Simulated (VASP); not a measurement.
# PbIF in VASP: single point with r2SCAN

Aim: the single point of PbIF with r2SCAN.

All numbers are computed with VASP 6.6.1; they aren't measurements. Logs are shortened: lines on timing, memory, paths and dates and some standing lists are left out, and cuts for length are marked.

### Step 1. The cell of the first run

The cell holds a slab with vacuum, 6 atoms: a = 4.237 Å, b = 4.237 Å, c = 20.932 Å, α = 90.00°, β = 90.00°, γ = 90.00°.

### Step 2. Single point, r2SCAN

POSCAR reads:

```
PbIF
1.0
    4.2374000000      0.0000000000      0.0000000000
    0.0000000000      4.2374000000      0.0000000000
    0.0000000000      0.0000000000     20.9317280000
I Pb F
2 2 2
Direct
    0.0000000000      0.5000000000      0.6432577529
    0.5000000000      0.0000000000      0.3567422471
    0.5000000000      0.0000000000      0.5680768296
    0.0000000000      0.5000000000      0.4319231704
    0.5000000000      0.5000000000      0.5000000000
    0.0000000000      0.0000000000      0.5000000000
```

INCAR.step1 reads:

```
PREC     = Accurate       # precision mode
ENCUT    = 520            # plane-wave cutoff, eV
ISMEAR   = -1             # smearing method
SIGMA    = 0.02           # smearing width, eV
LREAL    = F              # projectors in reciprocal space
LASPH    = T              # aspherical terms in the spheres
NELM     = 80             # most SCF steps
NBANDS   = 37             # bands
GGA      = PE             # functional
ALGO     = Normal         # electronic algorithm
EDIFF    = 1E-4           # SCF threshold, eV
LWAVE    = T              # write WAVECAR
LCHARG   = F              # write CHGCAR
```

INCAR.step2 reads:

```
PREC     = Accurate       # precision mode
ENCUT    = 520            # plane-wave cutoff, eV
EDIFF    = 1E-6           # SCF threshold, eV
ISMEAR   = -1             # smearing method
SIGMA    = 0.02           # smearing width, eV
LREAL    = F              # projectors in reciprocal space
LASPH    = T              # aspherical terms in the spheres
NELM     = 80             # most SCF steps
ALGO     = Normal         # electronic algorithm
ISIF     = 2              # what is computed and relaxed
LWAVE    = F              # write WAVECAR
LCHARG   = F              # write CHGCAR
METAGGA  = R2SCAN         # meta-GGA
LMIXTAU  = T            
NBANDS   = 37             # bands
ISTART   = 1
```

KPOINTS reads:

```
regular mesh
0
Gamma
  6 6 1
```

Potentials or basis: VASP PAW PBE potentials, release 64 (I, Pb_d, F).

On the command line:

```console
> cat potpaw_PBE.64/I/POTCAR potpaw_PBE.64/Pb_d/POTCAR potpaw_PBE.64/F/POTCAR > POTCAR
> cp INCAR.step1 INCAR
> mpirun -np 1 vasp_std > vasp.out
> cp INCAR.step2 INCAR
> mpirun -np 1 vasp_std > vasp.out
```

OUTCAR:

```text
PREC = Accurate
   ENCUT = 520
   EDIFF = 1E-6
   ISMEAR = -1
   LREAL = F
   LASPH = T
   NELM = 80
   ISIF = 2
   METAGGA = R2SCAN
   ISTART = 1

 ion  position               nearest neighbor table
   1  0.000  0.500  0.643-   3 3.38   3 3.38   3 3.38   3 3.38
   2  0.500  0.000  0.357-   4 3.38   4 3.38   4 3.38   4 3.38
   3  0.500  0.000  0.568-   5 2.55   6 2.55   5 2.55   6 2.55   1 3.38   1 3.38   1 3.38   1 3.38
                             4 4.14   4 4.14   4 4.14   4 4.14
   4  0.000  0.500  0.432-   5 2.55   6 2.55   6 2.55   5 2.55   2 3.38   2 3.38   2 3.38   2 3.38
                             3 4.14   3 4.14   3 4.14   3 4.14
   5  0.500  0.500  0.500-   3 2.55   4 2.55   3 2.55   4 2.55
   6  0.000  0.000  0.500-   3 2.55   4 2.55   4 2.55   3 2.55

  LATTYP: Found a simple tetragonal cell.
 ALAT       =     4.2374000000
 C/A-ratio  =     4.9397573984

  Lattice vectors:

 A1 = (   4.2374000000,   0.0000000000,   0.0000000000)
 A2 = (   0.0000000000,   4.2374000000,   0.0000000000)
 A3 = (   0.0000000000,   0.0000000000,  20.9317280000)

Analysis of symmetry for initial positions (statically):
=====================================================================
 Subroutine PRICEL returns:
 Original cell was already a primitive cell.

 Routine SETGRP: Setting up the symmetry group for a
 simple tetragonal supercell.

 Subroutine GETGRP returns: Found 16 space group operations
 (whereof  8 operations were pure point group operations)
 out of a pool of 16 trial point group operations.

The static configuration has the point symmetry D_2d.
 The point group associated with its full space group is D_4h.

Analysis of symmetry for dynamics (positions and initial velocities):
=====================================================================
 Subroutine PRICEL returns:
 Original cell was already a primitive cell.

 Routine SETGRP: Setting up the symmetry group for a
 simple tetragonal supercell.

 Subroutine GETGRP returns: Found 16 space group operations
 (whereof  8 operations were pure point group operations)
 out of a pool of 16 trial point group operations.

The dynamic configuration has the point symmetry D_2d.
 The point group associated with its full space group is D_4h.

 Subroutine INISYM returns: Found 16 space group operations
 (whereof  8 operations are pure point group operations),
 and found     1 'primitive' translations

----------------------------------------------------------------------------------------

                                     Primitive cell

  volume of cell :     375.8409

  direct lattice vectors                    reciprocal lattice vectors
     4.237400000  0.000000000  0.000000000     0.235993770  0.000000000  0.000000000
     0.000000000  4.237400000  0.000000000     0.000000000  0.235993770  0.000000000
     0.000000000  0.000000000 20.931728000     0.000000000  0.000000000  0.047774364

  length of vectors
     4.237400000  4.237400000 20.931728000     0.235993770  0.235993770  0.047774364

  position of ions in fractional coordinates (direct lattice)
     0.000000000  0.500000000  0.643257753
     0.500000000  0.000000000  0.356742247
     0.500000000  0.000000000  0.568076830
     0.000000000  0.500000000  0.431923170
     0.500000000  0.500000000  0.500000000
     0.000000000  0.000000000  0.500000000

  ion indices of the primitive-cell ions
   primitive index   ion index
                 1           1
                 2           2
                 3           3
                 4           4
                 5           5
                 6           6

----------------------------------------------------------------------------------------

 KPOINTS: regular mesh

Automatic generation of k-mesh.
 Grid dimensions read from file:
 generate k-points for:    6    6    1

 Generating k-lattice:

  Cartesian coordinates                     Fractional coordinates (reciprocal lattice)
     0.039332295  0.000000000  0.000000000     0.166666667  0.000000000  0.000000000
     0.000000000  0.039332295  0.000000000     0.000000000  0.166666667  0.000000000
     0.000000000  0.000000000  0.047774364     0.000000000  0.000000000  1.000000000

  Length of vectors
     0.039332295  0.039332295  0.047774364

  Shift w.r.t. Gamma in fractional coordinates (k-lattice)
     0.000000000  0.000000000  0.000000000

 Subroutine IBZKPT returns following result:
 ===========================================

 Found     10 irreducible k-points:

 Following reciprocal coordinates:
            Coordinates               Weight
  0.000000  0.000000  0.000000      1.000000
  0.166667  0.000000  0.000000      4.000000
  0.333333  0.000000  0.000000      4.000000
  0.500000  0.000000  0.000000      2.000000
  0.166667  0.166667  0.000000      4.000000
  0.333333  0.166667  0.000000      8.000000
  0.500000  0.166667  0.000000      4.000000
  0.333333  0.333333  0.000000      4.000000
  0.500000  0.333333  0.000000      4.000000
  0.500000  0.500000  0.000000      1.000000
   k-points           NKPTS =     10   k-points in BZ     NKDIM =     10   number of bands    NBANDS=     37
   number of dos      NEDOS =    301   number of ions     NIONS =      6
   total plane-waves  NPLWV = 163840
   dimension x,y,z NGX =    32 NGY =   32 NGZ =  160
   dimension x,y,z NGXF=    64 NGYF=   64 NGZF=  320
   ions per type =               2   2   2
   NGX,Y,Z   is equivalent  to a cutoff of  12.55, 12.55, 12.71 a.u.
   NGXF,Y,Z  is equivalent  to a cutoff of  25.11, 25.11, 25.42 a.u.
 SYSTEM =  unknown system
   PREC   = accura    normal or accurate (medium, high low for compatibility)
   ISTART =      1    job   : 0-new  1-cont  2-samecut
   ICHARG =      0    charge: 1-file 2-atom 10-const
   ISPIN  =      1    spin polarized calculation?
   LNONCOLLINEAR =      F non collinear calculations
   LSORBIT =      F    spin-orbit coupling
   LASPH  =      T    aspherical Exc in radial PAW
   ENCUT  =  520.0 eV  38.22 Ry    6.18 a.u.   7.88  7.88 38.92*2*pi/ulx,y,z
   NELM   =     80;   NELMIN=  2; NELMDL=  0     # of ELM steps
   EDIFF  = 0.1E-05   stopping-criterion for ELM
   LREAL  =      F    real-space projection
   EDIFFG = 0.1E-04   stopping-criterion for IOM
   NSW    =      0    number of steps for IOM
   IBRION =     -1    ionic relax: 0-MD 1-quasi-New 2-CG
   NFREE  =      0    steps in history (QN), initial steepest desc. (CG)
   ISIF   =      2    stress and relaxation
   ISYM   =      2    0-nonsym 1-usesym 2-fastsym
   POTIM  = 0.5000    time-step for ionic-motion
   TEBEG  =    0.0;   TEEND  =   0.0 temperature during run
   PSTRESS=    0.0 pullay stress
   NELECT =      56.0000    total number of electrons
   NUPDOWN=      -1.0000    fix difference up-down
   EMIN   =  10.00;   EMAX   =-10.00  energy-range for DOS
   EFERMI =   0.00;   METHOD = LEGACY
   ISMEAR =    -1;   SIGMA  =   0.02  broadening in eV -4-tet -1-fermi 0-gaus
   EFERMI_NEDOS =   21; number of points for ismear=-14 and -15
   IALGO  =     38    algorithm
   IMIX   =      4    mixing-type and parameters
     AMIX     =   0.40;   BMIX     =  1.00
     AMIX_MAG =   1.60;   BMIX_MAG =  1.00
  volume/ion in A,a.u.               =      62.64       422.72
  Fermi-wavevector in a.u.,A,eV,Ry     =   0.867900  1.640092 10.248585  0.753250
  Thomas-Fermi vector in A             =   1.986500
   LORBIT       =      0    0 simple, 1 ext, 2 COOP (PROOUT), +10 PAW based schemes
   METAGGA = R2SCAN    functional components
   LHFCALC =     F    Hartree Fock is set to
   AEXX    =    0.0000 exact exchange contribution
   IVDW    =     0    specifies the selected vdW correction
   LEPSILON=     F    determine dielectric tensor
   LRPA    =     F    only Hartree local field effects (RPA)
 non-spin polarized calculation
  energy-cutoff  :      520.00
  volume of cell :      375.84
 maximum number of plane-waves:     10177
 NGX is ok and might be reduce to    32
   NGX = 15   NGY = 15   NGZ = 77

 number of electron      55.9999980 magnetization

 Free energy of the ion-electron system (eV)
  ---------------------------------------------------
  ext. energy  EPLUGINS =         0.00000000
  ---------------------------------------------------
  free energy    TOTEN  =      -177.82315699 eV

  energy without entropy =     -177.82315699  energy(sigma->0) =     -177.82315699

 E-fermi :  -2.0854     XC(G=0):  -4.4100

 val. band max:       -2.6002717301   @ k =   0.1667   0.1667   0.0000
 cond. band min:       0.0882354309   @ k =   0.0000   0.0000   0.0000
 fundamental gap:      2.6885071610
 Fermi energy:        -2.0854474369

 k-point     1 :       0.0000    0.0000    0.0000
  band No.  band energies     occupation
      1     -26.4232      2.00000
      2     -26.1013      2.00000
      3     -19.0548      2.00000
      4     -19.0474      2.00000
      5     -19.0474      2.00000
      6     -19.0303      2.00000
[... 29 lines left out ...]
     36       4.3825      0.00000
     37       4.4496      0.00000

 k-point     2 :       0.1667    0.0000    0.0000
  band No.  band energies     occupation
      1     -26.4003      2.00000
      2     -26.1214      2.00000
      3     -19.0535      2.00000
      4     -19.0447      2.00000
      5     -19.0403      2.00000
      6     -19.0310      2.00000
[... 29 lines left out ...]
     36       4.6003      0.00000
     37       5.2973      0.00000

 k-point     3 :       0.3333    0.0000    0.0000
  band No.  band energies     occupation
      1     -26.3387      2.00000
      2     -26.1778      2.00000
      3     -19.0497      2.00000
      4     -19.0382      2.00000
      5     -19.0353      2.00000
      6     -19.0193      2.00000
[... 29 lines left out ...]
     36       5.0726      0.00000
     37       5.6813      0.00000
[... 201 lines left out ...]
 k-point     9 :       0.5000    0.3333    0.0000
  band No.  band energies     occupation
      1     -26.2502      2.00000
      2     -26.2502      2.00000
      3     -19.0311      2.00000
      4     -19.0311      2.00000
      5     -19.0081      2.00000
      6     -19.0081      2.00000
[... 29 lines left out ...]
     36       6.0604      0.00000
     37       6.6541      0.00000

 k-point    10 :       0.5000    0.5000    0.0000
  band No.  band energies     occupation
      1     -26.2478      2.00000
      2     -26.2478      2.00000
      3     -19.0330      2.00000
      4     -19.0330      2.00000
      5     -19.0041      2.00000
      6     -19.0041      2.00000
[... 29 lines left out ...]
     36       6.4034      0.00000
     37       7.5468      0.00000

------------------------ aborting loop because EDIFF is reached ----------------------------------------

  FORCE on cell =-STRESS in cart. coord.  units (eV):
  Direction    XX          YY          ZZ          XY          YZ          ZX
  --------------------------------------------------------------------------------------
  -------------------------------------------------------------------------------------
  Total       -0.3179343     -0.3179343      0.2567773      0.0000000      0.0000000     -0.0000000
  in kB       -1.3553266     -1.3553266      1.0946197      0.0000000      0.0000000     -0.0000000
  external PRESSURE =      -0.5386778 kB  Pullay stress =       0.0000000 kB

 VOLUME and BASIS-vectors are now :
 -----------------------------------------------------------------------------
  energy-cutoff  :      520.00
  volume of cell :      375.84
      direct lattice vectors                 reciprocal lattice vectors
     4.237400000  0.000000000  0.000000000     0.235993770  0.000000000  0.000000000
     0.000000000  4.237400000  0.000000000     0.000000000  0.235993770  0.000000000
     0.000000000  0.000000000 20.931728000     0.000000000  0.000000000  0.047774364

 POSITION                                       TOTAL-FORCE (eV/Angst)
 -----------------------------------------------------------------------------------
      0.00000      2.11870     13.46450         0.000000      0.000000      0.040271
      2.11870      0.00000      7.46723        -0.000000      0.000000     -0.040271
      2.11870      0.00000     11.89083         0.000000      0.000000      0.050544
      0.00000      2.11870      9.04090         0.000000      0.000000     -0.050544
      2.11870      2.11870     10.46586         0.000000     -0.000000      0.000000
      0.00000      0.00000     10.46586        -0.000000      0.000000      0.000000
 -----------------------------------------------------------------------------------
    total drift:                               -0.000000      0.000000     -0.000000

  FREE ENERGIE OF THE ION-ELECTRON SYSTEM (eV)
  ---------------------------------------------------
  free  energy   TOTEN  =      -177.8231569923 eV

  energy  without entropy=     -177.8231569923  energy(sigma->0) =     -177.82315699
```

It took 15 min on 1 thread of Intel Xeon Platinum 8259CL at 2.50GHz (Skylake/Cascade Lake), shared host; peak memory 0.52 GiB.

Results:

- Free energy: -177.8232 eV
- Largest force: 0.051 eV/Å
- Band gap on the k mesh: 2.69 eV (least direct gap 3.12 eV)

Forces on the atoms (eV/Å):
```
I    0.000  0.000  0.040
I    0.000  0.000 -0.040
Pb   0.000  0.000  0.051
Pb   0.000  0.000 -0.051
F    0.000  0.000  0.000
F    0.000  0.000  0.000
```

Levels at points of the mesh, in eV from the valence-band top:
```csv
k point,band 24,band 25,band 26,band 27,band 28,band 29,band 30,band 31,band 32,band 33
"(0.00, 0.00, 0.00)",-0.59,-0.59,-0.45,-0.45,-0.43,2.69,4.06,5.81,5.81,6.26
"(0.50, 0.00, 0.00)",-0.92,-0.65,-0.65,-0.04,-0.04,4.31,4.31,4.93,4.93,5.41
"(0.50, 0.50, 0.00)",-2.24,-1.76,-1.76,-0.47,-0.47,4.00,4.00,4.44,4.44,5.49
```

Caveat: there is no dipole correction, which matters where the two faces differ; the PAW data sets were made with another functional, which shifts forces and pressure a little; spin-orbit coupling is left out, which moves the levels of the heavy elements.
